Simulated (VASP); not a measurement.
# A single sheet of SnSe2: what the settings do to the work function

Aim: find which settings matter for a slab model of a single sheet of SnSe2, and what they cost.

Method: LDA; plane waves and PAW (Se, Sn), in the first sound run; inputs show where later runs differ, in VASP 6.6.1.

Most raw output is cut from this account.

### Step 1. The starting structure

The cell holds 3 atoms: 2 Se and 1 Sn. Cell: a = 3.811 Å, b = 3.811 Å, c = 18.056 Å, α = 90.0°, β = 90.0°, γ = 120.0°. It derives from SnSe2. 1 sheet cut from a layered arrangement of the crystal. Vacuum lies along c.

### Step 2. The base run

The base run sets the number that all others are held against.

Contents of INCAR:

```
SYSTEM = SnSe2
PREC = Normal
ENCUT = 350
EDIFF = 1E-06
NELM = 120
ISMEAR = 0
SIGMA = 0.05
LREAL = .FALSE.
ALGO = Normal
GGA = CA
NBANDS = 14
LORBIT = 11
LWAVE = .FALSE.
LCHARG = .FALSE.
KPAR = 4
LASPH = .TRUE.
IDIPOL = 3
LDIPOL = .TRUE.
DIPOL = 0.5 0.5 0.5
LVHAR = .TRUE.
LVACPOTAV = .TRUE.
NEDOS = 1500
```

Contents of POSCAR:

```
SnSe2
1.0
    3.8110000000      0.0000000000      0.0000000000
   -1.9055000000      3.3004228140      0.0000000000
    0.0000000000      0.0000000000     18.0557280000
Se Sn
2 1
Direct
    0.3333333330      0.6666666670      0.5846193520
    0.6666666670      0.3333333330      0.4153806480
    0.0000000000      0.0000000000      0.5000000000
```

Contents of KPOINTS:

```
Automatic mesh
0
Gamma
9 9 1
0 0 0
```

PAW data sets: Se and Sn (PBE family, release 64).

Started as:

```
$ mpirun -np 4 vasp_std
```

The job ended after 6.4 s (4 MPI ranks of Intel Xeon Platinum 8259CL at 2.50GHz (Skylake/Cascade Lake), shared host; peak memory 0.6 GiB).

The gap is read on the k-mesh alone, so it is an upper bound where the band edges lie off the mesh. The PAW data sets were made with PBE, though LDA sets exist; this is a small mismatch. The data set Sn keeps the semicore shell frozen, which is cheaper and a little less accurate.

Numbers from this step:

| Quantity | Value |
| --- | --- |
| electronic cycles | 20 |
| electrons | 16 |
| free energy (TOTEN) | -13.67 eV |
| Fermi energy | -2.994 eV |
| metallic | no |
| dipole moment | 0, 0, 0 e·Å |
| vacuum levels | 3.109, 3.109 eV |
| ionisation potentials of the upper and lower face | 6.328, 6.328 eV |
| electron affinities of the upper and lower face | 5.405, 5.405 eV |
| highest filled level below the vacuum | 6.328 eV |
| gap on the k-mesh | 0.9236 eV |
| least direct gap on the k-mesh | 1.209 eV |

Zero at the Fermi level. Table of planar average of the electrostatic potential by height:

```
height (Å)  planar average of the electrostatic potential (eV)
       0.0                                                6.10
       0.5                                                6.10
       1.0                                                6.10
       1.5                                                6.10
       2.0                                                6.10
       2.5                                                6.10
       3.0                                                6.10
       3.5                                                6.10
       4.0                                                6.10
       4.5                                                6.10
       5.0                                                6.08
       5.5                                                5.99
       6.0                                                5.61
       6.5                                                3.96
       7.0                                               -2.77
       7.5                                               -6.15
       8.0                                               -6.41
       8.5                                               -6.04
       9.0                                               -7.76
       9.5                                               -6.34
      10.0                                               -6.27
      10.5                                               -6.26
      11.0                                               -3.51
      11.5                                                3.63
      12.0                                                5.51
      12.5                                                5.97
      13.0                                                6.07
      13.5                                                6.10
      14.0                                                6.10
      14.5                                                6.10
      15.0                                                6.10
      15.5                                                6.10
      16.0                                                6.10
      16.5                                                6.10
      17.0                                                6.10
      17.5                                                6.10
```

Density of states in the PAW spheres, an atom over height of the layer and energy from the Fermi level.

Ten even steps from '0' (0.00 states/eV) to '9' (1.37 states/eV), each cell a mean:
```
000
000
515
939
525
000
222
343
333
242
121
121
232
121
000
000
121
020
020
040
161
000
```
Columns: height of the layer (Å) from 7.5 to 10.6; rows upwards: energy from the Fermi level (eV) from -7.9 to 0.5.

Force by atom:

```
atom  x (eV/Å)  y (eV/Å)  z (eV/Å)   size
 Se1     0.000     0.000     0.446  0.446
 Se2     0.000     0.000    -0.446  0.446
 Sn3     0.000     0.000     0.000  0.000
```

The highest filled level lies 6.33 eV below the vacuum at the upper face.

The map of layer states is cut here 0.5 eV above the Fermi level, so it leaves out the states above that.

### Step 3. Another mesh, mesh points along a 3, k-mesh 3×3×1

The mesh decides how well the Fermi level or the band edge is found.

Edit INCAR of step 2 so:

```diff
@@ -14,3 +14,3 @@
 LCHARG = .FALSE.
-KPAR = 4
+NCORE = 4
 LASPH = .TRUE.
@@ -21,2 +21 @@
 LVACPOTAV = .TRUE.
-NEDOS = 1500
```

POSCAR is that of step 2.

Contents of KPOINTS:

```
Automatic mesh
0
Gamma
3 3 1
0 0 0
```

Started as:

```
$ mpirun -np 4 vasp_std
```

It took 3 s on 4 MPI ranks; peak memory 0.41 GiB.

A gap read on the k-mesh alone can miss the band edges.

This step gave:

```
electronic cycles                                 : 19
free energy (TOTEN)                               : -13.22 eV
vacuum levels                                     : 3.095, 3.095 eV
ionisation potentials of the upper and lower face : 6.322, 6.322 eV
electron affinities of the upper and lower face   : 4.855, 4.855 eV
highest filled level below the vacuum             : 6.322 eV
gap on the k-mesh                                 : 1.467 eV
least direct gap on the k-mesh                    : 1.538 eV
```

Force by atom:

```
atom  x (eV/Å)  y (eV/Å)  z (eV/Å)   size
 Se1     0.000     0.000     0.235  0.235
 Se2     0.000     0.000    -0.235  0.235
 Sn3     0.000     0.000     0.000  0.000
```

Against the base run its depth below the vacuum changes by -0.01 eV and the energy by +150.3 meV an atom.

### Step 4. Another mesh, mesh points along a 6, k-mesh 6×6×1

Edit INCAR of step 3 so:

```diff
@@ -14,3 +14,3 @@
 LCHARG = .FALSE.
-NCORE = 4
+KPAR = 4
 LASPH = .TRUE.
```

POSCAR is that of step 3.

Contents of KPOINTS:

```
Automatic mesh
0
Gamma
6 6 1
0 0 0
```

Started as:

```
$ mpirun -np 4 vasp_std
```

Run time: 5.2 s. Hardware: 4 MPI ranks; peak memory 0.56 GiB.

Against the base run its depth below the vacuum changes by -0.01 eV and the energy by +4.1 meV an atom.

### Step 5. Another mesh, mesh points along a 12, k-mesh 12×12×1

INCAR is that of step 4.

POSCAR is that of step 4.

Contents of KPOINTS:

```
Automatic mesh
0
Gamma
12 12 1
0 0 0
```

Started as:

```
$ mpirun -np 4 vasp_std
```

The job ended after 8.8 s (4 MPI ranks; peak memory 0.63 GiB).

Against the base run its depth below the vacuum changes by -0.00 eV and the energy by -0.3 meV an atom.

### Step 6. Comparing the runs

Times are for 4 MPI ranks of Intel Xeon Platinum 8259CL at 2.50GHz (Skylake/Cascade Lake), shared host. The runs compared:

```
no.  mesh points along a  highest filled level below the vacuum (eV)  energy at zero smearing (eV)   time  memory (GiB)
  1                    3                                       6.322                        -13.22    3 s          0.41
  2                    6                                       6.317                        -13.66  5.2 s          0.56
  3                   12                                       6.325                        -13.67  8.8 s          0.63
```

### Step 7. Another vacuum, vacuum width 5

Too little vacuum lets the faces of neighbouring images overlap, and too much only costs plane waves.

INCAR is that of step 5.

Contents of POSCAR:

```
SnSe2
1.0
    3.8110000000      0.0000000000      0.0000000000
   -1.9055000000      3.3004228140      0.0000000000
    0.0000000000      0.0000000000      8.0557280065
Se Sn
2 1
Direct
    0.3333333330      0.6666666670      0.6896618160
    0.6666666670      0.3333333330      0.3103381840
    0.0000000000      0.0000000000      0.5000000000
```

Contents of KPOINTS:

```
Automatic mesh
0
Gamma
9 9 1
0 0 0
```

Started as:

```
$ mpirun -np 4 vasp_std
```

The job ended after 2.8 s (4 MPI ranks; peak memory 0.46 GiB; 8 s of CPU time).

Numbers from this step:

| Property | Result |
| --- | --- |
| electronic cycles | 12 |
| Fermi energy | 0.9087 eV |
| gap on the k-mesh | 0.9409 eV |
| least direct gap on the k-mesh | 1.222 eV |

Force by atom:

```
atom  x (eV/Å)  y (eV/Å)  z (eV/Å)   size
 Se1     0.000     0.000     0.463  0.463
 Se2     0.000     0.000    -0.463  0.463
 Sn3     0.000     0.000     0.000  0.000
```

The program found no flat vacuum in this gap and printed no vacuum level, so no level below the vacuum can be given.

### Step 8. Another vacuum, vacuum width 8

INCAR is that of step 7.

Contents of POSCAR:

```
SnSe2
1.0
    3.8110000000      0.0000000000      0.0000000000
   -1.9055000000      3.3004228140      0.0000000000
    0.0000000000      0.0000000000     11.0557280065
Se Sn
2 1
Direct
    0.3333333330      0.6666666670      0.6381965984
    0.6666666670      0.3333333330      0.3618034016
    0.0000000000      0.0000000000      0.5000000000
```

KPOINTS is that of step 7.

Started as:

```
$ mpirun -np 4 vasp_std
```

It took 3.8 s on 4 MPI ranks; peak memory 0.5 GiB; 12 s of CPU time.

Against the base run its depth below the vacuum changes by -0.02 eV and the energy by +0.6 meV an atom.

### Step 9. Another vacuum, vacuum width 24

INCAR is that of step 8.

Contents of POSCAR:

```
SnSe2
1.0
    3.8110000000      0.0000000000      0.0000000000
   -1.9055000000      3.3004228140      0.0000000000
    0.0000000000      0.0000000000     27.0557280065
Se Sn
2 1
Direct
    0.3333333330      0.6666666670      0.5564709995
    0.6666666670      0.3333333330      0.4435290005
    0.0000000000      0.0000000000      0.5000000000
```

KPOINTS is that of step 8.

Started as:

```
$ mpirun -np 4 vasp_std
```

The job ended after 9.4 s (4 MPI ranks; peak memory 0.7 GiB).

Against the base run its depth below the vacuum changes by +0.00 eV and the energy by -0.1 meV an atom.

### Step 10. The series together

Times are for 4 MPI ranks of Intel Xeon Platinum 8259CL at 2.50GHz (Skylake/Cascade Lake), shared host. The runs compared:

```
no.  vacuum width  electronic cycles  pressure (GPa)  VBM (eV)  CBM (eV)  gap on the k-mesh (eV)   time  memory (GiB)
  1             5                 12          0.7870    0.6396     1.581                  0.9409  2.8 s          0.46
  2             8                 15          0.5501    -1.248    -0.324                  0.9237  3.8 s           0.5
  3            24                 20          0.2225    -4.253    -3.330                  0.9237  9.4 s           0.7
```

### Step 11. A lower cutoff, ENCUT 210

A lower cutoff is cheaper, and the test is whether a potential difference survives it better than the total energy.

Edit INCAR of step 9 so:

```diff
@@ -2,3 +2,3 @@
 PREC = Normal
-ENCUT = 350
+ENCUT = 210
 EDIFF = 1E-06
```

Contents of POSCAR:

```
SnSe2
1.0
    3.8110000000      0.0000000000      0.0000000000
   -1.9055000000      3.3004228140      0.0000000000
    0.0000000000      0.0000000000     18.0557280000
Se Sn
2 1
Direct
    0.3333333330      0.6666666670      0.5846193520
    0.6666666670      0.3333333330      0.4153806480
    0.0000000000      0.0000000000      0.5000000000
```

KPOINTS is that of step 9.

Started as:

```
$ mpirun -np 4 vasp_std
```

Run time: 3.6 s. Hardware: 4 MPI ranks; peak memory 0.46 GiB.

Numbers from this step:

| Property | Result |
| --- | --- |
| electronic cycles | 19 |
| Fermi energy | -3.003 eV |
| vacuum levels | 3.107, 3.107 eV |
| ionisation potentials of the upper and lower face | 6.324, 6.324 eV |
| electron affinities of the upper and lower face | 5.400, 5.400 eV |
| highest filled level below the vacuum | 6.324 eV |
| gap on the k-mesh | 0.9238 eV |

Against the base run its depth below the vacuum changes by -0.00 eV and the energy by +1.4 meV an atom.

### Step 12. A lower cutoff, ENCUT 280

Edit INCAR of step 11 so:

```diff
@@ -2,3 +2,3 @@
 PREC = Normal
-ENCUT = 210
+ENCUT = 280
 EDIFF = 1E-06
```

POSCAR is that of step 11.

KPOINTS is that of step 11.

Started as:

```
$ mpirun -np 4 vasp_std
```

Elapsed: 4.8 s, on 4 MPI ranks; peak memory 0.53 GiB.

Numbers from this step:

- electronic cycles: 20
- Fermi energy: -2.932 eV
- vacuum levels: 3.109, 3.109 eV
- ionisation potentials of the upper and lower face: 6.328, 6.328 eV
- electron affinities of the upper and lower face: 5.405, 5.405 eV
- highest filled level below the vacuum: 6.328 eV
- gap on the k-mesh: 0.9237 eV

Against the base run its depth below the vacuum changes by +0.00 eV and the energy by +0.9 meV an atom.

### Step 13. Another smearing width, SIGMA 0.02

The width trades sharpness at the Fermi level against the mesh needed.

Edit INCAR of step 12 so:

```diff
@@ -2,3 +2,3 @@
 PREC = Normal
-ENCUT = 280
+ENCUT = 350
 EDIFF = 1E-06
@@ -6,3 +6,3 @@
 ISMEAR = 0
-SIGMA = 0.05
+SIGMA = 0.02
 LREAL = .FALSE.
```

POSCAR is that of step 12.

KPOINTS is that of step 12.

Started as:

```
$ mpirun -np 4 vasp_std
```

Elapsed: 6.2 s, on 4 MPI ranks; peak memory 0.59 GiB; 21 s of CPU time.

Numbers from this step:

```
Fermi energy      : -3.093 eV
gap on the k-mesh : 0.9236 eV
```

Against the base run its depth below the vacuum changes by -0.00 eV and the energy by +0.0 meV an atom.

### Step 14. Another smearing width, SIGMA 0.4

Edit INCAR of step 13 so:

```diff
@@ -6,3 +6,3 @@
 ISMEAR = 0
-SIGMA = 0.02
+SIGMA = 0.4
 LREAL = .FALSE.
```

POSCAR is that of step 13.

KPOINTS is that of step 13.

Started as:

```
$ mpirun -np 4 vasp_std
```

Run time: 6.4 s. Hardware: 4 MPI ranks; peak memory 0.6 GiB; 21 s of CPU time.

This step gave:

| Quantity | Value |
| --- | --- |
| free energy (TOTEN) | -13.68 eV |
| energy at zero smearing | -13.67 eV |
| Fermi energy | -2.705 eV |
| vacuum levels | 3.11, 3.11 eV |
| ionisation potentials of the upper and lower face | 6.333, 6.333 eV |
| electron affinities of the upper and lower face | 5.407, 5.407 eV |
| highest filled level below the vacuum | 6.333 eV |
| gap on the k-mesh | 0.9263 eV |
| least direct gap on the k-mesh | 1.212 eV |

Against the base run its depth below the vacuum changes by +0.01 eV and the energy by +1.5 meV an atom.

### Step 15. Another level, functional PBE, disp none

This step: PBE; plane waves and PAW (Se, Sn) (VASP 6.6.1).

Beside the numerical settings stands the choice of exchange and correlation.

Edit INCAR of step 14 so:

```diff
@@ -6,6 +6,6 @@
 ISMEAR = 0
-SIGMA = 0.4
+SIGMA = 0.05
 LREAL = .FALSE.
 ALGO = Normal
-GGA = CA
+GGA = PE
 NBANDS = 14
```

POSCAR is that of step 14.

KPOINTS is that of step 14.

Started as:

```
$ mpirun -np 4 vasp_std
```

Elapsed: 8.4 s, on 4 MPI ranks; peak memory 0.66 GiB.

This step gave:

- free energy (TOTEN): -11.81 eV
- Fermi energy: -2.726 eV
- vacuum levels: 3.116, 3.116 eV
- ionisation potentials of the upper and lower face: 6.112, 6.112 eV
- electron affinities of the upper and lower face: 5.074, 5.074 eV
- highest filled level below the vacuum: 6.112 eV
- gap on the k-mesh: 1.038 eV
- least direct gap on the k-mesh: 1.318 eV

Force by atom:

```
atom  x (eV/Å)  y (eV/Å)  z (eV/Å)   size
 Se1     0.000     0.000     0.871  0.871
 Se2     0.000     0.000    -0.871  0.871
 Sn3     0.000     0.000     0.000  0.000
```

Against the base run its depth below the vacuum changes by -0.22 eV.

### Step 16. Another level, functional PBEsol, disp none

This step: PBEsol; plane waves and PAW (Se, Sn) (VASP 6.6.1).

Edit INCAR of step 15 so:

```diff
@@ -9,3 +9,3 @@
 ALGO = Normal
-GGA = PE
+GGA = PS
 NBANDS = 14
```

POSCAR is that of step 15.

KPOINTS is that of step 15.

Started as:

```
$ mpirun -np 4 vasp_std
```

Run time: 7.6 s. Hardware: 4 MPI ranks; peak memory 0.67 GiB; 29 s of CPU time.

The PAW data sets were made with PBE, which is usual practice but a small mismatch for other functionals.

Against the base run its depth below the vacuum changes by -0.18 eV.

### Step 17. Another level, functional RPBE, disp none

This step: RPBE; plane waves and PAW (Se, Sn) (VASP 6.6.1).

Edit INCAR of step 16 so:

```diff
@@ -9,3 +9,3 @@
 ALGO = Normal
-GGA = PS
+GGA = RP
 NBANDS = 14
```

POSCAR is that of step 16.

KPOINTS is that of step 16.

Started as:

```
$ mpirun -np 4 vasp_std
```

Wall time 6.4 s (4 MPI ranks); peak memory 0.66 GiB.

Against the base run its depth below the vacuum changes by -0.29 eV.

### Step 18. Another level, functional optB88-vdW, disp nonlocal

This step: optB88-vdW; plane waves and PAW (Se, Sn) (VASP 6.6.1).

Edit INCAR of step 17 so:

```diff
@@ -9,3 +9,8 @@
 ALGO = Normal
-GGA = RP
+GGA = BO
+AGGAC = 0
+LUSE_VDW = .TRUE.
+PARAM1 = 0.1833333333
+PARAM2 = 0.22
+LASPH = .TRUE.
 NBANDS = 14
@@ -15,3 +20,2 @@
 KPAR = 4
-LASPH = .TRUE.
 IDIPOL = 3
```

POSCAR is that of step 17.

KPOINTS is that of step 17.

Started as:

```
$ mpirun -np 4 vasp_std
```

The job ended after 62 s (4 MPI ranks; peak memory 1.4 GiB).

Against the base run its depth below the vacuum changes by +0.01 eV.

### Step 19. Another level, functional r2SCAN, disp none

This step: r2SCAN; plane waves and PAW (Se, Sn) (VASP 6.6.1).

Edit INCAR of step 18 so:

```diff
@@ -9,7 +9,3 @@
 ALGO = Normal
-GGA = BO
-AGGAC = 0
-LUSE_VDW = .TRUE.
-PARAM1 = 0.1833333333
-PARAM2 = 0.22
+METAGGA = R2SCAN
 LASPH = .TRUE.
```

POSCAR is that of step 18.

KPOINTS is that of step 18.

Started as:

```
$ mpirun -np 4 vasp_std
```

Elapsed: 23 s, on 4 MPI ranks; peak memory 0.68 GiB.

Against the base run its depth below the vacuum changes by +0.12 eV.

[end of part 1 of 2]

[Lines on the potential files, build, host, timing and source positions are cut from VASP's logs without a mark.]

[Logs are printed without paths, hosts, clocks, repeated set-up lines and the standing remarks that a program may print on its own settings, such as how far it seeks lower states.]

[Hosts, paths, dates, database ids (printed as entryN), source tags and the programs' standing remarks are cut or masked in the printed files.]

[Runs that stopped without an error message from VASP are left out.]

[In band tables of VASP the shares of atoms and orbitals are scaled to a sum of 1 inside the atoms' spheres.]
